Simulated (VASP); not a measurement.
# AlAu, energy along a vibration (SMASS = -2): which settings are enough?

AlAu, Pm-3m (no. 221), atoms displaced along the mode, 2 atoms in the cell. LDA, energy along a line of displacements; PAW potentials Au, Al (LDA set). VASP 6.6.1.

Wanted: harmonic frequency within 1 %.

Space group without the displacement: Pm-3m (no. 221); Mode: optical mode at Gamma along [111].

POSCAR of the starting run:
```
AlAu
1.0
    3.2239420000      0.0000000000      0.0000000000
    0.0000000000      3.2239420000      0.0000000000
    0.0000000000      0.0000000000      3.2239420000
Au Al
1 1
Direct
    0.4982739179      0.4982739179      0.4982739179
    0.0126004850      0.0126004850      0.0126004850

    0.0013911972   0.0013911972   0.0013911972
   -0.0101558082  -0.0101558082  -0.0101558082
```

The series start from k mesh: 6 × 6 × 6; Cutoff (eV): 320; Step along the mode (Å): 0.02; Precision and projection: Accurate, reciprocal space. Each series keeps the choices made before it, and each single choice may use up half of a tolerance.

## k mesh

| k mesh | Harmonic frequency (THz) | Time (s) |
|---|---|---|
| 3 × 3 × 3 | 4.322 | 13 |
| 4 × 4 × 4 | 3.399 | 19 |
| 5 × 5 × 5 | 3.613 | 24 |
| 6 × 6 × 6 | 3.717 | 42 |
| 7 × 7 × 7 | 3.362 | 59 |
| 9 × 9 × 9 | 3.358 | 141 |
| 12 × 12 × 12 (reference) | 3.421 | 320 |

Chosen: 12 × 12 × 12; the next looser run is off by more than half of the tolerance, so convergence isn't shown beyond this value.

## Cutoff (eV)

| Cutoff (eV) | Harmonic frequency (THz) | Time (s) |
|---|---|---|
| 170 | 2.056 | 81 |
| 210 | 3.458 | 114 |
| 240 | 3.506 | 133 |
| 280 | 3.45 | 256 |
| 320 | 3.421 | 320 |
| 360 (reference) | 3.388 | 323 |

Chosen: 360; the next looser run is off by more than half of the tolerance, so convergence isn't shown beyond this value.

## Precision and projection

| Precision and projection | Harmonic frequency (THz) | Time (s) |
|---|---|---|
| Accurate, reciprocal space | 3.39 | 338 |
| Normal, reciprocal space | 3.39 | 166 |
| Normal, Auto | 3.372 | 228 |

Chosen: Normal, reciprocal space, the fastest of those that stay within half of the tolerance.

Also changed on the way: Step along the mode (Å): 0.08.

## All choices together

| Input | Harmonic frequency (THz) | Time (s) |
|---|---|---|
| defaults on a coarse mesh (naive) | 4.384 | 2.7 |
| chosen settings | 3.39 | 166 |
| reference settings throughout | 3.386 | 315 |

The chosen settings stay within the tolerance of the reference run, but the reference itself isn't shown to be converged in: k mesh, Cutoff (eV).

## The input

INCAR:
```
GGA = CA ; PREC = Normal
ENCUT = 360 ; EDIFF = 1E-7
ALGO = Normal ; LREAL = False
LASPH = True ; ISMEAR = 1
SIGMA = 0.15 ; ISYM = 0
LWAVE = False ; LCHARG = False
IBRION = 0 ; SMASS = -2
POTIM = 1 ; NSW = 9
NELMIN = 4 ; IWAVPR = 11
KPAR = 2
```

KPOINTS:
```
Automatic mesh
0
Gamma
  12 12 12
  0 0 0
```

POSCAR:
```
AlAu
1.0
    3.2239420000      0.0000000000      0.0000000000
    0.0000000000      3.2239420000      0.0000000000
    0.0000000000      0.0000000000      3.2239420000
Au Al
1 1
Direct
    0.4930956715      0.4930956715      0.4930956715
    0.0504019401      0.0504019401      0.0504019401

    0.0055647886   0.0055647886   0.0055647886
   -0.0406232329  -0.0406232329  -0.0406232329
```

Commands:
```
cat potpaw_LDA.64/Au/POTCAR potpaw_LDA.64/Al/POTCAR > POTCAR
mpirun -np 2 vasp_std > vasp.out
```

The chosen input took VASP 6.6.1 166 s on 2 cores (Intel Xeon Platinum 8375C @ 2.90GHz (Ice Lake)), a shared host.

## An input that fails: POTIM multiplies the typed steps tenfold

It runs to its end, but against the unchanged starting input it is off by 4629 % in the harmonic frequency.

Changes against the starting input:
```
- POTIM = 1
+ POTIM = 10
```
